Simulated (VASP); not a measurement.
# TiSb2 (I4/mcm) in VASP: single point with r2SCAN

Aim: the single point of TiSb2 with r2SCAN.

Program: VASP 6.6.1. These are calculated values, not measurements. Logs are shortened: lines on timing, memory, paths and dates and some standing lists are left out, and cuts for length are marked.

## 1. The cell of the first run

The structure is tetragonal, space group I4/mcm (No. 140). Conventional cell: a = 6.697 Å, b = 6.697 Å, c = 5.802 Å, α = 90.00°, β = 90.00°, γ = 90.00°. Within 3.8 Å of Sb (site symmetry m2m) lie 11 Sb at 2.88 to 3.60 Å and 4 Ti at 2.93 Å. Within 3.8 Å of Ti (site symmetry 422) lie 2 Ti at 2.90 Å and 8 Sb at 2.93 Å.

## 2. Single point, r2SCAN

POSCAR reads:

```
TiSb2
1.0
   -3.3482502491      3.3482502491      2.9009532680
    3.3482502491     -3.3482502491      2.9009532680
    3.3482502491      3.3482502491     -2.9009532680
Sb Ti
4 2
Direct
    0.6519179930      0.1519179930      0.8038359859
    0.1519179930      0.3480820070      0.5000000000
    0.3480820070      0.8480820070      0.1961640141
    0.8480820070      0.6519179930      0.5000000000
    0.2500000000      0.2500000000      0.0000000000
    0.7500000000      0.7500000000      0.0000000000
```

INCAR.step1 reads:

```
PREC = Accurate ; ENCUT = 520
ISMEAR = -1 ; SIGMA = 0.1
LREAL = F ; LASPH = T
NELM = 80 ; NBANDS = 31
GGA = PE ; ALGO = Normal
EDIFF = 1E-4 ; LWAVE = T
LCHARG = F
```

INCAR.step2 reads:

```
PREC = Accurate ; ENCUT = 520
EDIFF = 1E-6 ; ISMEAR = -1
SIGMA = 0.1 ; LREAL = F
LASPH = T ; NELM = 80
ALGO = Normal ; ISIF = 2
LWAVE = F ; LCHARG = F
METAGGA = R2SCAN ; LMIXTAU = T
NBANDS = 31 ; ISTART = 1
```

KPOINTS reads:

```
regular mesh
0
Gamma
  7 7 7
```

Potentials or basis: VASP PAW PBE potentials, release 64 (Sb, Ti_sv).

Started as:

```sh
$ cat potpaw_PBE.64/Sb/POTCAR potpaw_PBE.64/Ti_sv/POTCAR > POTCAR
$ cp INCAR.step1 INCAR
$ mpirun -np 1 vasp_std > vasp.out
$ cp INCAR.step2 INCAR
$ mpirun -np 1 vasp_std > vasp.out
```

OUTCAR:

```text
PREC = Accurate
   ENCUT = 520
   EDIFF = 1E-6
   ISMEAR = -1
   LREAL = F
   LASPH = T
   NELM = 80
   ISIF = 2
   METAGGA = R2SCAN
   ISTART = 1

 ion  position               nearest neighbor table
   1  0.652  0.152  0.804-   3 2.88   6 2.93   5 2.93   6 2.93   5 2.93   3 3.44   3 3.44   4 3.54
                             2 3.54   2 3.54   4 3.54   4 3.60   2 3.60   2 3.60   4 3.60
   2  0.152  0.348  0.500-   4 2.88   6 2.93   5 2.93   5 2.93   6 2.93   4 3.44   4 3.44   3 3.54
                             1 3.54   1 3.54   3 3.54   1 3.60   3 3.60   1 3.60   3 3.60
   3  0.348  0.848  0.196-   1 2.88   5 2.93   6 2.93   5 2.93   6 2.93   1 3.44   1 3.44   2 3.54
                             4 3.54   4 3.54   2 3.54   4 3.60   2 3.60   4 3.60   2 3.60
   4  0.848  0.652  0.500-   2 2.88   5 2.93   6 2.93   6 2.93   5 2.93   2 3.44   2 3.44   3 3.54
                             1 3.54   1 3.54   3 3.54   1 3.60   3 3.60   3 3.60   1 3.60
   5  0.250  0.250  0.000-   6 2.90   6 2.90   4 2.93   2 2.93   4 2.93   2 2.93   1 2.93   3 2.93
                             3 2.93   1 2.93
   6  0.750  0.750  0.000-   5 2.90   5 2.90   2 2.93   4 2.93   2 2.93   4 2.93   3 2.93   1 2.93
                             1 2.93   3 2.93

  LATTYP: Found a body centered tetragonal cell.
 ALAT       =     6.6965004982
 C/A-ratio  =     0.8664087366

  Lattice vectors:

 A1 = (  -3.3482502491,   3.3482502491,   2.9009532680)
 A2 = (   3.3482502491,  -3.3482502491,   2.9009532680)
 A3 = (   3.3482502491,   3.3482502491,  -2.9009532680)

Analysis of symmetry for initial positions (statically):
=====================================================================
 Subroutine PRICEL returns:
 Original cell was already a primitive cell.

 Routine SETGRP: Setting up the symmetry group for a
 body centered tetragonal supercell.

 Subroutine GETGRP returns: Found 16 space group operations
 (whereof  8 operations were pure point group operations)
 out of a pool of 16 trial point group operations.

The static configuration has the point symmetry C_4h.
 The point group associated with its full space group is D_4h.

Analysis of symmetry for dynamics (positions and initial velocities):
=====================================================================
 Subroutine PRICEL returns:
 Original cell was already a primitive cell.

 Routine SETGRP: Setting up the symmetry group for a
 body centered tetragonal supercell.

 Subroutine GETGRP returns: Found 16 space group operations
[... 115 lines left out ...]
   NSW    =      0    number of steps for IOM
   IBRION =     -1    ionic relax: 0-MD 1-quasi-New 2-CG
   NFREE  =      0    steps in history (QN), initial steepest desc. (CG)
   ISIF   =      2    stress and relaxation
   ISYM   =      2    0-nonsym 1-usesym 2-fastsym
   POTIM  = 0.5000    time-step for ionic-motion
   TEBEG  =    0.0;   TEEND  =   0.0 temperature during run
   PSTRESS=    0.0 pullay stress
   NELECT =      44.0000    total number of electrons
   NUPDOWN=      -1.0000    fix difference up-down
   EMIN   =  10.00;   EMAX   =-10.00  energy-range for DOS
   EFERMI =   0.00;   METHOD = LEGACY
   ISMEAR =    -1;   SIGMA  =   0.10  broadening in eV -4-tet -1-fermi 0-gaus
   EFERMI_NEDOS =   21; number of points for ismear=-14 and -15
   IALGO  =     38    algorithm
   IMIX   =      4    mixing-type and parameters
     AMIX     =   0.40;   BMIX     =  1.00
     AMIX_MAG =   1.60;   BMIX_MAG =  1.00
  volume/ion in A,a.u.               =      21.68       146.31
  Fermi-wavevector in a.u.,A,eV,Ry     =   1.140635  2.155489 17.701850  1.301049
  Thomas-Fermi vector in A             =   2.277337
   LORBIT       =      0    0 simple, 1 ext, 2 COOP (PROOUT), +10 PAW based schemes
   METAGGA = R2SCAN    functional components
   LHFCALC =     F    Hartree Fock is set to
   AEXX    =    0.0000 exact exchange contribution
   IVDW    =     0    specifies the selected vdW correction
   LEPSILON=     F    determine dielectric tensor
   LRPA    =     F    only Hartree local field effects (RPA)
 non-spin polarized calculation
  energy-cutoff  :      520.00
  volume of cell :      130.09
 maximum number of plane-waves:      3555
 NGX is ok and might be reduce to    42
   NGX = 21   NGY = 21   NGZ = 21

 number of electron      43.9999999 magnetization

 Free energy of the ion-electron system (eV)
  ---------------------------------------------------
  ext. energy  EPLUGINS =         0.00000000
  ---------------------------------------------------
  free energy    TOTEN  =      -131.24757332 eV

  energy without entropy =     -131.19121130  energy(sigma->0) =     -131.21939231

 E-fermi :   9.5573     XC(G=0): -11.5771

 val. band max:        9.4876717964   @ k =  -0.4286  -0.4286   0.2857
 cond. band min:       9.5614878640   @ k =   0.2857   0.2857   0.1429
 fundamental gap:      0.0738160676
 Fermi energy:         9.5572926588

 k-point     1 :       0.0000    0.0000    0.0000
  band No.  band energies     occupation
      1     -49.8613      2.00000
      2     -49.8160      2.00000
      3     -25.2088      2.00000
      4     -25.1443      2.00000
      5     -25.1443      2.00000
      6     -25.0999      2.00000
[... 805 lines left out ...]
     30      12.8400      0.00000
     31      13.0948      0.00000

 [... further k-points ...]

------------------------ aborting loop because EDIFF is reached ----------------------------------------

  FORCE on cell =-STRESS in cart. coord.  units (eV):
  Direction    XX          YY          ZZ          XY          YZ          ZX
  --------------------------------------------------------------------------------------
  -------------------------------------------------------------------------------------
  Total        0.1847251      0.1847251      0.1264192      0.0000000     -0.0000000      0.0000000
  in kB        2.2750976      2.2750976      1.5569950      0.0000000     -0.0000000      0.0000000
  external PRESSURE =       2.0357301 kB  Pullay stress =       0.0000000 kB

 VOLUME and BASIS-vectors are now :
 -----------------------------------------------------------------------------
  energy-cutoff  :      520.00
  volume of cell :      130.09
      direct lattice vectors                 reciprocal lattice vectors
    -3.348250249  3.348250249  2.900953268     0.000000000  0.149331729  0.172357137
     3.348250249 -3.348250249  2.900953268     0.149331729  0.000000000  0.172357137
     3.348250249  3.348250249 -2.900953268     0.149331729  0.149331729  0.000000000

 POSITION                                       TOTAL-FORCE (eV/Angst)
 -----------------------------------------------------------------------------------
      1.01732      4.36557      0.00000         0.002864      0.002864     -0.000000
      2.33093      1.01732      0.00000        -0.002864      0.002864     -0.000000
      2.33093     -1.01732      2.90095        -0.002864     -0.002864      0.000000
      1.01732      2.33093      2.90095         0.002864     -0.002864     -0.000000
      0.00000      0.00000      1.45048         0.000000     -0.000000     -0.000000
      0.00000      0.00000      4.35143         0.000000      0.000000     -0.000000
 -----------------------------------------------------------------------------------
    total drift:                               -0.000000      0.000000     -0.000000

  FREE ENERGIE OF THE ION-ELECTRON SYSTEM (eV)
  ---------------------------------------------------
  free  energy   TOTEN  =      -131.2475733228 eV

  energy  without entropy=     -131.1912112983  energy(sigma->0) =     -131.21939231
```

OUTCAR.step1:

```text
PREC = Accurate
   ENCUT = 520
   ISMEAR = -1
   LREAL = F
   LASPH = T
[... 1060 lines left out ...]
      2.33093     -1.01732      2.90095        -0.090481     -0.090481     -0.000000
      1.01732      2.33093      2.90095         0.090481     -0.090481      0.000000
      0.00000      0.00000      1.45048         0.000000      0.000000     -0.000000
      0.00000      0.00000      4.35143         0.000000      0.000000     -0.000000
 -----------------------------------------------------------------------------------
    total drift:                               -0.000000      0.000000     -0.000000

  FREE ENERGIE OF THE ION-ELECTRON SYSTEM (eV)
  ---------------------------------------------------
  free  energy   TOTEN  =       -34.6082466703 eV

  energy  without entropy=      -34.5406483348  energy(sigma->0) =      -34.57444750
```

OSZICAR.step1:

```text
N       E                     dE             d eps       ncg     rms          rms(c)
DAV:   1     0.428830436609E+03    0.42883E+03   -0.19304E+04  2488   0.137E+03
DAV:   2     0.131102985492E+02   -0.41572E+03   -0.40214E+03  2718   0.390E+02
DAV:   3    -0.322643734453E+02   -0.45375E+02   -0.44345E+02  4017   0.114E+02
DAV:   4    -0.368186313358E+02   -0.45543E+01   -0.45253E+01  3938   0.304E+01
DAV:   5    -0.370821252099E+02   -0.26349E+00   -0.26344E+00  3413   0.595E+00    0.139E+01
DAV:   6    -0.362938173899E+02    0.78831E+00   -0.31559E+01  3638   0.334E+01    0.932E+00
DAV:   7    -0.347345308132E+02    0.15593E+01   -0.11114E+01  3494   0.212E+01    0.515E+00
DAV:   8    -0.346096161413E+02    0.12491E+00   -0.10147E+00  3228   0.693E+00    0.947E-01
DAV:   9    -0.346083294658E+02    0.12867E-02   -0.56334E-02  3707   0.162E+00    0.685E-01
DAV:  10    -0.346084106569E+02   -0.81191E-04   -0.12038E-02  3741   0.850E-01    0.129E-01
DAV:  11    -0.346082799153E+02    0.13074E-03   -0.19168E-03  3271   0.324E-01    0.731E-02
DAV:  12    -0.346082466703E+02    0.33245E-04   -0.21884E-04  2523   0.102E-01
   1 F= -.34608247E+02 E0= -.34574448E+02  d E =-.675983E-01
```

It took 7 min on 1 thread of Intel Xeon Platinum 8488C (Sapphire Rapids), shared host; peak memory 0.37 GiB.

What came out:

```
Free energy            : -131.2476 eV
Pressure               : 0.2 GPa
Largest force          : 0.004 eV/Å
Band gap on the k mesh : zero (bands 22 and 23 overlap by 0.44 eV)
```

Forces in eV/Å, atoms in the order of the input:
```
Sb   0.003  0.003  0.000
Sb  -0.003  0.003  0.000
Sb  -0.003 -0.003  0.000
Sb   0.003 -0.003  0.000
Ti   0.000  0.000  0.000
Ti   0.000  0.000  0.000
```

Caveat: the PAW data sets were made with another functional, which shifts forces and pressure a little; spin-orbit coupling is left out, which moves the levels of the heavy elements.
